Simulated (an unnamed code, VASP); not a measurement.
# Cross-check of CdF2 between VASP and the unnamed code, part 2 of 2

Aim: how closely do two programs agree when they are given the same cell, functional and k mesh? The cell is taken from a series of runs on this material, whose earlier steps may have relaxed, scaled, displaced or heated it; both programs get it as it stands.

VASP 6.6.1 and the unnamed code.

So far: Starting point; VASP: zone-centre phonons, LDA.

**2. VASP: zone-centre phonons, LDA (continued)**

Level of this step: LDA; plane waves and PAW (Cd, F) (VASP).

Parts of OUTCAR (step 2):

```text
ion  position               nearest neighbor table
   1  0.000  0.000  0.000-   2 2.30   3 2.30   2 2.30   2 2.30   2 2.30   3 2.30   3 2.30   3 2.30

  LATTYP: Found a face centered cubic cell.
 ALAT       =     5.3074983000

 Subroutine GETGRP returns: Found 48 space group operations
 (whereof 48 operations were pure point group operations)

The static configuration has the point symmetry O_h .

 Found     29 irreducible k-points:

   k-points           NKPTS =     29   k-points in BZ     NKDIM =     29   number of bands    NBANDS=     19

   dimension x,y,z NGX =    30 NGY =   30 NGZ =   30
   dimension x,y,z NGXF=    60 NGYF=   60 NGZF=   60

   ENCUT  =  600.0 eV  44.10 Ry    6.64 a.u.   7.50  7.50  7.50*2*pi/ulx,y,z

   NELECT =      26.0000    total number of electrons

 k-points in reciprocal lattice and weights: Automatic mesh
   0.00000000  0.00000000  0.00000000       0.002
   0.12500000  0.00000000  0.00000000       0.016
   0.25000000  0.00000000  0.00000000       0.016
   0.37500000  0.00000000  0.00000000       0.016
   0.50000000  0.00000000  0.00000000       0.008
   0.12500000  0.12500000  0.00000000       0.012
   0.25000000  0.12500000  0.00000000       0.047
   0.37500000  0.12500000  0.00000000       0.047
   0.50000000  0.12500000  0.00000000       0.047
[...]
-0.37500000  0.50000000  0.12500000       0.023
  -0.25000000  0.50000000  0.25000000       0.012

 average (electrostatic) potential at core
       1 -39.4866       2 -77.6281       3 -77.6281

  Total        0.0776761      0.0776761      0.0776761      0.0000000      0.0000000      0.0000000
  in kB        3.3295702      3.3295702      3.3295702      0.0000000      0.0000000      0.0000000
  external PRESSURE =       3.3295702 kB  Pullay stress =       0.0000000 kB

  energy-cutoff  :      600.00
  volume of cell :       37.38
      direct lattice vectors                 reciprocal lattice vectors
    -2.653749150  0.000000000  2.653749150    -0.188412684 -0.188412684  0.188412684
     0.000000000  2.653749150  2.653749150     0.188412684  0.188412684  0.188412684
    -2.653749150  2.653749150  0.000000000    -0.188412684  0.188412684 -0.188412684

 POSITION                                       TOTAL-FORCE (eV/Angst)
 -----------------------------------------------------------------------------------
      0.00000      0.00000      0.00000         0.000000     -0.000000     -0.000000
     -3.98062      3.98062      3.98062        -0.000000      0.000000      0.000000
     -1.32687      1.32687      1.32687         0.000000     -0.000000     -0.000000
 -----------------------------------------------------------------------------------
    total drift:                                0.000000      0.000000      0.000000

 MACROSCOPIC STATIC DIELECTRIC TENSOR (including local field effects in DFT)
 ------------------------------------------------------
           2.882981     0.000000    -0.000000
           0.000000     2.882981     0.000000
           0.000000    -0.000000     2.882981
 ------------------------------------------------------

 PIEZOELECTRIC TENSOR (including local field effects)  for field in x, y, z        (C/m^2)
          XX          YY          ZZ          XY          YZ          ZX
  --------------------------------------------------------------------------------
  x     0.00000     0.00000     0.00000     0.00000     0.00000     0.00000
  y     0.00000     0.00000     0.00000     0.00000     0.00000     0.00000
  z     0.00000     0.00000     0.00000     0.00000     0.00000     0.00000

 BORN EFFECTIVE CHARGES (including local field effects) (in |e|, cummulative output)
 ---------------------------------------------------------------------------------
 ion    1
    1     2.42487     0.00000     0.00000
    2     0.00000     2.42487     0.00000
    3     0.00000     0.00000     2.42487
 ion    2
    1    -1.21243     0.00000     0.00000
    2     0.00000    -1.21243     0.00000
    3     0.00000     0.00000    -1.21243
 ion    3
    1    -1.21243     0.00000     0.00000
    2     0.00000    -1.21243     0.00000
    3     0.00000     0.00000    -1.21243

 Eigenvectors and eigenvalues of the dynamical matrix
 ----------------------------------------------------

   1 f  =    9.687731 THz    60.869810 2PiTHz  323.147926 cm-1    40.065218 meV
             X         Y         Z           dx          dy          dz
      0.000000  0.000000  0.000000    -0.000000    0.000000    0.000000
     -3.980624  3.980624  3.980624     0.054580    0.704547    0.025187
     -1.326875  1.326875  1.326875    -0.054580   -0.704547   -0.025187

   2 f  =    9.687731 THz    60.869810 2PiTHz  323.147926 cm-1    40.065218 meV
             X         Y         Z           dx          dy          dz
      0.000000  0.000000  0.000000     0.000000    0.000000    0.000000
     -3.980624  3.980624  3.980624     0.703388   -0.056126    0.045779
     -1.326875  1.326875  1.326875    -0.703388    0.056126   -0.045779

   3 f  =    9.687731 THz    60.869810 2PiTHz  323.147926 cm-1    40.065218 meV
             X         Y         Z           dx          dy          dz
      0.000000  0.000000  0.000000    -0.000000    0.000000    0.000000
     -3.980624  3.980624  3.980624     0.047612    0.021521   -0.705174
     -1.326875  1.326875  1.326875    -0.047612   -0.021521    0.705174

   4 f  =    7.429978 THz    46.683926 2PiTHz  247.837376 cm-1    30.727904 meV
             X         Y         Z           dx          dy          dz
      0.000000  0.000000  0.000000     0.437167    0.222097    0.111641
     -3.980624  3.980624  3.980624    -0.531301   -0.269921   -0.135680
     -1.326875  1.326875  1.326875    -0.531301   -0.269921   -0.135680

   5 f  =    7.429978 THz    46.683926 2PiTHz  247.837376 cm-1    30.727904 meV
             X         Y         Z           dx          dy          dz
      0.000000  0.000000  0.000000    -0.090073   -0.068977    0.489934
     -3.980624  3.980624  3.980624     0.109468    0.083829   -0.595430
     -1.326875  1.326875  1.326875     0.109468    0.083829   -0.595430

   6 f  =    7.429978 THz    46.683926 2PiTHz  247.837376 cm-1    30.727904 meV
             X         Y         Z           dx          dy          dz
      0.000000  0.000000  0.000000     0.231685   -0.445893   -0.020182
     -3.980624  3.980624  3.980624    -0.281572    0.541906    0.024527
     -1.326875  1.326875  1.326875    -0.281572    0.541906    0.024527

   7 f/i=    0.002434 THz     0.015292 2PiTHz    0.081181 cm-1     0.010065 meV
             X         Y         Z           dx          dy          dz
      0.000000  0.000000  0.000000     0.163274    0.082112   -0.844804
     -3.980624  3.980624  3.980624     0.067173    0.033782   -0.347562
     -1.326875  1.326875  1.326875     0.067173    0.033782   -0.347562

   8 f/i=    0.002434 THz     0.015292 2PiTHz    0.081181 cm-1     0.010065 meV
             X         Y         Z           dx          dy          dz
      0.000000  0.000000  0.000000    -0.828614   -0.171017   -0.176767
     -3.980624  3.980624  3.980624    -0.340902   -0.070358   -0.072724
     -1.326875  1.326875  1.326875    -0.340902   -0.070358   -0.072724

   9 f/i=    0.002434 THz     0.015292 2PiTHz    0.081181 cm-1     0.010065 meV
             X         Y         Z           dx          dy          dz
      0.000000  0.000000  0.000000    -0.183943    0.843270    0.046412
     -3.980624  3.980624  3.980624    -0.075676    0.346931    0.019095
     -1.326875  1.326875  1.326875    -0.075676    0.346931    0.019095

 MACROSCOPIC STATIC DIELECTRIC TENSOR IONIC CONTRIBUTION
 ------------------------------------------------------
           4.435160     0.000000    -0.000000
           0.000000     4.435160    -0.000000
          -0.000000    -0.000000     4.435160
 ------------------------------------------------------

 ELASTIC MODULI CONTR FROM IONIC RELAXATION (kBar)
 Direction    XX          YY          ZZ          XY          YZ          ZX
 --------------------------------------------------------------------------------
 XX          -0.0000     -0.0000     -0.0000     -0.0000      0.0000     -0.0000
 YY          -0.0000     -0.0000     -0.0000     -0.0000     -0.0000      0.0000
 ZZ          -0.0000     -0.0000     -0.0000      0.0000     -0.0000     -0.0000
 XY          -0.0000     -0.0000      0.0000    -93.8439      0.0000      0.0000
 YZ           0.0000     -0.0000     -0.0000      0.0000    -93.8439      0.0000
 ZX          -0.0000      0.0000     -0.0000      0.0000      0.0000    -93.8439
 --------------------------------------------------------------------------------

 PIEZOELECTRIC TENSOR IONIC CONTR  for field in x, y, z        (C/m^2)
          XX          YY          ZZ          XY          YZ          ZX
  --------------------------------------------------------------------------------
  x     0.00000    -0.00000    -0.00000     0.00000    -0.00000     0.00000
  y    -0.00000    -0.00000    -0.00000     0.00000    -0.00000    -0.00000
  z    -0.00000    -0.00000     0.00000    -0.00000    -0.00000     0.00000
```

**3. The unnamed code: zone-centre phonons, LDA**

Unnamed-code runs on norm-conserving files, of PseudoDojo where its log says so.

The same cell, functional (in two slightly different forms) and mesh now go to the unnamed code, which takes its cutoff from its data sets.

Contents of input.yaml:

```yaml
crystal:
  lattice:
    - [-2.65374915, 0.0, 2.65374915]
    - [0.0, 2.65374915, 2.65374915]
    - [-2.65374915, 2.65374915, 0.0]
  atoms:
    - { symbol: Cd, position: [0.0, 0.0, 0.0] }
    - { symbol: F, position: [0.75, 0.75, 0.75] }
    - { symbol: F, position: [0.25, 0.25, 0.25] }
kpoints:
  mp_grid: { grid: [8, 8, 8] }
hamiltonian:
  xc: lda
  pseudopotentials: { kind: nc, accuracy: standard }
scf:
  occupations: { method: fixed }
output:
  eigenvalues: true
phonons:
  method: dfpt
  dielectric: true
  rigid_motions: translations
  raman: true
```

Launch:

```bash
$ dft run input.yaml --threads 4 --pin off --max-ram 8192MiB --backend cpu --events-out ev --progress --plain --runs-dir out
```

The program printed:

```text
Engine: dft, aarch64-unknown-linux-gnu
Pseudopotentials: kind: nc
Pseudopotential: Cd, nc, valence charge 20, recommended cutoff 1387.780699 eV (normal), Cd.nc.paw (PseudoDojo's, or run here from an input of PseudoDojo's; its table is named by hamiltonian.pseudopotentials.accuracy)
Pseudopotential: F, nc, valence charge 7, recommended cutoff 1142.878222 eV (normal), F.nc.paw (PseudoDojo's, or run here from an input of PseudoDojo's; its table is named by hamiltonian.pseudopotentials.accuracy)
Functional definition: SPW92
  exchange = slater_x
  correlation = pw_c
Crystal: 3 atoms, lattice volume = 37.377 Å³
Basis set: ecut = 1387.780699 eV, 4381 PW (Γ), exchange–correlation on 96×96×96 points (8 copies of the dense FFT grid, shifted against one another)
Bands: 21, of which v1, the nominal top of the filled ones, is band 17 counted from 1 (16 counted from 0)
Symmetry: 48 space group operations
k-points: 95 of 512 (irreducible under 4 space group operations, time reversal used)
Non-local potential: Cd, projectors of the file, l = 0: 2, l = 1: 2, l = 2: 2
Non-local potential: F, projectors of the file, l = 0: 2, l = 1: 2, l = 2: 1
Initial density: superposition of atomic densities (chi_scale 0.1, normalization cell, long waves kept (reshape's long-wave potential 0.00 eV rms))
Initial wavefunctions: pseudopotential atomic-orbital guess
Functional: x = slater, c = lda
SCF iter   1: F=—  HF=-6115.269908 eV  |F-HF|=—  |Δ(HF+E_count)|=         —  Δρ=2.41e-1  dr2=1.77e1  ethr=3.10e-3  ⟨swp⟩=5.9  Hψ=9149  notcnv=0  defer=184
preconditioner: auto → none  [insulator: Δε(μ)=0.442 eV  Ē_g=17.339 eV  n_scr=14 (ndim 8)  ℏωp=31.0 eV  f_vac=0.088  ε∞_Penn≈4.2]
SCF iter   2: F=—  HF=-6110.385975 eV  |F-HF|=—  |Δ(HF+E_count)|=    4.88e0  Δρ=1.30e-1  dr2=3.75e0  ethr=3.10e-3  ⟨swp⟩=4.4  Hψ=6067  notcnv=0  defer=186
SCF iter   3: F=—  HF=-6109.229310 eV  |F-HF|=—  |Δ(HF+E_count)|=    1.16e0  Δρ=2.08e-2  dr2=5.91e-2  ethr=3.10e-3  ⟨swp⟩=3.0  Hψ=4372  notcnv=0  defer=186
SCF iter   4: F=—  HF=-6109.202021 eV  |F-HF|=—  |Δ(HF+E_count)|=   2.73e-2  Δρ=6.99e-3  dr2=4.55e-3  ethr=1.74e-4  ⟨swp⟩=2.3  Hψ=3468  notcnv=0  defer=188
SCF iter   5: F=—  HF=-6109.200391 eV  |F-HF|=—  |Δ(HF+E_count)|=   1.63e-3  Δρ=9.55e-4  dr2=1.58e-4  ethr=1.34e-5  ⟨swp⟩=3.0  Hψ=3906  notcnv=0  defer=188
SCF iter   6: F=—  HF=-6109.200324 eV  |F-HF|=—  |Δ(HF+E_count)|=   6.75e-5  Δρ=4.00e-4  dr2=2.37e-5  ethr=4.64e-7  ⟨swp⟩=2.3  Hψ=3639  notcnv=0  defer=174
SCF iter   7: F=—  HF=-6109.200336 eV  |F-HF|=—  |Δ(HF+E_count)|=   1.21e-5  Δρ=8.96e-5  dr2=5.38e-7  ethr=6.98e-8  ⟨swp⟩=2.1  Hψ=3199  notcnv=0  defer=91
SCF iter   8: F=—  HF=-6109.200131 eV  |F-HF|=—  |Δ(HF+E_count)|=   2.05e-4  Δρ=2.09e-5  dr2=6.64e-8  ethr=1.58e-9  ⟨swp⟩=2.0  Hψ=3610  notcnv=0  defer=4
SCF iter   9: F=-6109.200131 eV  HF=-6109.200131 eV  |F-HF|=3.37e-11  |Δ(HF+E_count)|=   2.31e-8  Δρ=1.12e-6  dr2=7.50e-11  ethr=1.00e-12  ⟨swp⟩=9.9  Hψ=18236  notcnv=0
SCF 1 converged in 9 iterations: F = -6109.200131 eV  dr2 = 7.50e-11
DFPT response loops at Γ: preconditioner auto → none (the input reference at scf.mixing.eps_inf says where Resta's filter doesn't serve); β = 0.50; Broyden in place of MSR1
── the response to a field inside a basis, on 8×8×8 k-points: an SCF that follows is theirs, and a resumed run solves both again ──
Bands: 18, of which v1, the nominal top of the filled ones, is band 17 counted from 1 (16 counted from 0)
k-points: 60 of 512 (irreducible under 12 space group operations)
Initial density: handed on by an earlier stage of this run
Initial wavefunctions: pseudopotential atomic-orbital guess (no wavefunctions were taken with the density)
Eigensolver: Dense (60 Hₖ)
SCF iter   1: F=—  HF=-6109.191385 eV  |F-HF|=—  |Δ(HF+E_count)|=         —  Δρ=2.17e-4  dr2=1.33e-6  ethr=1.00e-1
preconditioner: auto → none  [insulator: Δε(μ)=3.170 eV  Ē_g=12.472 eV  n_scr=14 (ndim 8)  ℏωp=31.0 eV  f_vac=0.125  ε∞_Penn≈7.2]
SCF iter   2: F=—  HF=-6109.191387 eV  |F-HF|=—  |Δ(HF+E_count)|=   2.11e-6  Δρ=1.08e-4  dr2=3.28e-7  ethr=3.92e-9
SCF iter   3: F=—  HF=-6109.191388 eV  |F-HF|=—  |Δ(HF+E_count)|=   7.46e-7  Δρ=1.72e-5  dr2=6.55e-8  ethr=9.66e-10
SCF iter   4: F=—  HF=-6109.191388 eV  |F-HF|=—  |Δ(HF+E_count)|=   1.88e-8  Δρ=1.73e-6  dr2=3.30e-10  ethr=1.93e-10
SCF iter   5: F=-6109.191388 eV  HF=-6109.191388 eV  |F-HF|=6.37e-12  |Δ(HF+E_count)|=  1.82e-11  Δρ=6.69e-7  dr2=3.51e-11  ethr=1.00e-12
SCF 1 converged in 5 iterations: F = -6109.191388 eV  dr2 = 3.51e-11
DFPT response loops at Γ: mixed as the last ones told, above
DFPT response loops at Γ: mixed as the last ones told, above
DFPT response loops at Γ: mixed as the last ones told, above
SCF converged after 9 iterations
Free energy (F): -6109.200131 eV
Harris-Foulkes:  -6109.200131 eV  (|F-HF|=3.37e-11)
Internal energy: -6109.200131 eV  (E = F + TS)
E sigma→0 (E₀):  -6109.200131 eV
Fermi energy:    6.817160 eV
--- Per-component energies (eV) ---
  E_band       = -466.165008
  E_kinetic    = 2556.861686
  E_local      = -5568.500230  (includes V_loc(G=0)·N_el)
  E_nonlocal   = -45.830455
  E_hartree    = 1749.747731
  E_xc         = -950.078753
  E_vxc        = -908.191645  (∫ρ·V_xc dr)
  E_ewald      = -3851.400111
  E_smearing   = -0.000000  (= −TS)
  E_closure    = -0.000000  (closes the sum)
  Σ components = -6109.200131   (vs F -6109.200131, Δ=0.00e0)
--- Band table (eV; the first three rows and the last of 95) ---
  k-point 0: bands = [... 13 lower, 5.6797, 6.4094, 6.4094, 6.4094, 9.8009, 19.3544, 19.3544, 19.3544]
  k-point 1: bands = [... 13 lower, 5.5862, 6.2585, 6.4015, 6.4015, 10.4109, 18.6261, 19.6074, 19.6074]
  k-point 2: bands = [... 13 lower, 5.2968, 5.6586, 6.4164, 6.4164, 11.7686, 17.4461, 20.2654, 20.2654]
  k-point 94: bands = [... 13 lower, 3.6777, 6.1875, 6.7208, 6.7208, 14.9285, 16.4483, 18.4000, 21.1517]
--- Phonons (Γ-DFPT): 2 representative perturbations + reference, on 95 of 512 k-points (Σ response iterations 7) ---
  k mesh reduced under 4 symmetry operations, with k and −k counted as one. Each operation leaves every solved perturbation unchanged. A smaller set is not considered because the run solves the response to a homogeneous field
  ASR residual: 3.087e-3 → 0.000e0 eV/Å²; symmetrization residual: 1.090e-5 eV/Å²
  ASR residual per site (eV/Å²): 3.09e-3 8.97e-4 8.97e-4
  Γ frequencies (cm⁻¹): 0.00 0.00 0.00 234.48 234.48 234.48 315.60 315.60 315.60
  ε∞ (high-frequency dielectric tensor):
        2.919327     0.000000     0.000000
        0.000000     2.919327     0.000000
       -0.000000    -0.000000     2.919327
  ε⁰ (static dielectric tensor: ions relaxed, cell fixed):
        7.995703     0.000000     0.000000
        0.000000     7.995703     0.000000
        0.000000     0.000000     7.995703
  ε⁰ − ε∞ (ionic part):
        5.076376     0.000000     0.000000
        0.000000     5.076376     0.000000
        0.000000     0.000000     5.076376
  softest optical mode at Γ: 234.48 cm⁻¹; the repairs (sum rule, projections) moved no ω² at Γ by more than (3.77 cm⁻¹)²
  Born effective charges Z* (e; rows j = field, columns β = displacement):
    site 0:
         2.45370   -0.00000   -0.00000
         0.00000    2.45370    0.00000
        -0.00000   -0.00000    2.45370
    site 1:
        -1.22685    0.00000    0.00000
        -0.00000   -1.22685   -0.00000
         0.00000    0.00000   -1.22685
    site 2:
        -1.22685    0.00000    0.00000
        -0.00000   -1.22685   -0.00000
         0.00000    0.00000   -1.22685
  Z* charge neutrality: 2.043e-4 e pre-enforcement
  k-mesh period / interband length: 30.0 Å / 1.35 Å = 22.17 at k = (0.0000, 0.0000, 0.0000), direct gap 3.392 eV — 14 or more, which is no proof of convergence
  Raman tensors (in the event stream and the table raman_tensors.tsv): an entry may err by 3.7e-4 Å², one of the second-order susceptibility by 4.7e-20 pm/V (basis, points and sum rule); their sum over the sites missed zero by 2.776e-17 Å² ahead of its enforcement
  optical modes at Γ without the LO–TO term, one row a degenerate level:
      ω (cm⁻¹)  modes    IR ((D/Å)²/amu)  static Raman (Å⁴/amu)  depolarisation
        234.48      3            14.6736                 0.0000               —
        315.60      3             0.0000                 5.3584           0.750
  optical modes at Γ + LO–TO along q̂ = [1.0000, 0.0000, 0.0000]:
      ω (cm⁻¹)  modes    IR ((D/Å)²/amu)  static Raman (Å⁴/amu)  depolarisation
        234.48      2             9.7824                 0.0000               —
        315.60      3             0.0000                 5.3584           0.750
        388.05      1             4.8912                 0.0000               —
  optical modes at Γ + LO–TO along q̂ = [0.0000, 1.0000, 0.0000]:
      ω (cm⁻¹)  modes    IR ((D/Å)²/amu)  static Raman (Å⁴/amu)  depolarisation
        234.48      2             9.7824                 0.0000               —
        315.60      3             0.0000                 5.3584           0.750
        388.05      1             4.8912                 0.0000               —
  optical modes at Γ + LO–TO along q̂ = [0.0000, 0.0000, 1.0000]:
      ω (cm⁻¹)  modes    IR ((D/Å)²/amu)  static Raman (Å⁴/amu)  depolarisation
        234.48      2             9.7824                 0.0000               —
        315.60      3             0.0000                 5.3584           0.750
        388.05      1             4.8912                 0.0000               —
```

It took 3.3 min on 4 threads of Arm Neoverse V2, shared host.

The column dr2 measures how far the density is from self-consistency, as an energy; F and HF (Harris–Foulkes) agree once it is small.

**4. Side by side**

Known differences besides the potentials themselves: the two LDA forms differ slightly; fixed occupations in the unnamed code, narrow Gaussian smearing in VASP; VASP's response is taken on the typed mesh, the unnamed code refines its own for the field response alone; the data sets hold 34 valence electrons in the unnamed code (on norm-conserving files, of PseudoDojo where its log says so) and 26 in VASP; the cutoff is 1387.78 eV in the unnamed code and 600 eV in VASP; VASP's log shows a relativistic correction to its local exchange, the unnamed code's none. Total energies have different zeros and are not compared.

Both answers:

```csv
quantity,unnamed code,VASP,difference
ε∞ xx,2.92,2.88,+1.26 %
ε∞ yy,2.92,2.88,+1.26 %
ε∞ zz,2.92,2.88,+1.26 %
Born charge of Cd1 (mean of the diagonal) (e),2.45,2.42,+0.03
Born charge of F2 (mean of the diagonal) (e),-1.23,-1.21,-0.01
optical mode 1 to 3 (cm⁻¹),234.5,247.8,-5.39 %
optical mode 4 to 6 (cm⁻¹),315.6,323.1,-2.34 %
```

Modes are paired by rising frequency, not by their patterns, so a pair may set unlike modes beside each other; they are those without the splitting of longitudinal modes.

**5. Outcome**

| Property | Result |
| --- | --- |
| r.m.s. difference of the optical zone-centre modes, each program's sorted by frequency (zone-centre phonons, LDA) | 11 cm⁻¹ |
| difference in optical mode 1 to 3 (zone-centre phonons, LDA) | -5.4 % |

**Reading.** The r.m.s. difference of the optical zone-centre modes, each program's sorted by frequency is 11 cm⁻¹ (zone-centre phonons, LDA). The data sets hold unlike numbers of valence electrons (34 in the unnamed code and 26 in VASP), so part of the differences may come from the potentials. Among the rows given in per cent, the largest difference of the zone-centre phonons, LDA pair is in optical mode 1 to 3, -5.4 %. Such differences can come from data sets, numerical settings and the points named under the comparisons, not from the functional's error against experiment.

[Lines on the potential files, build, host, timing and source positions are cut from VASP's logs without a mark.]

[Logs are printed without paths, hosts, clocks, repeated set-up lines and the standing remarks that a program may print on its own settings, such as how far it seeks lower states.]

[Hosts, paths, dates, database ids (printed as entryN), source tags and the programs' standing remarks are cut or masked in the printed files.]

[VASP runs that did not converge can be left out without a line of their own.]
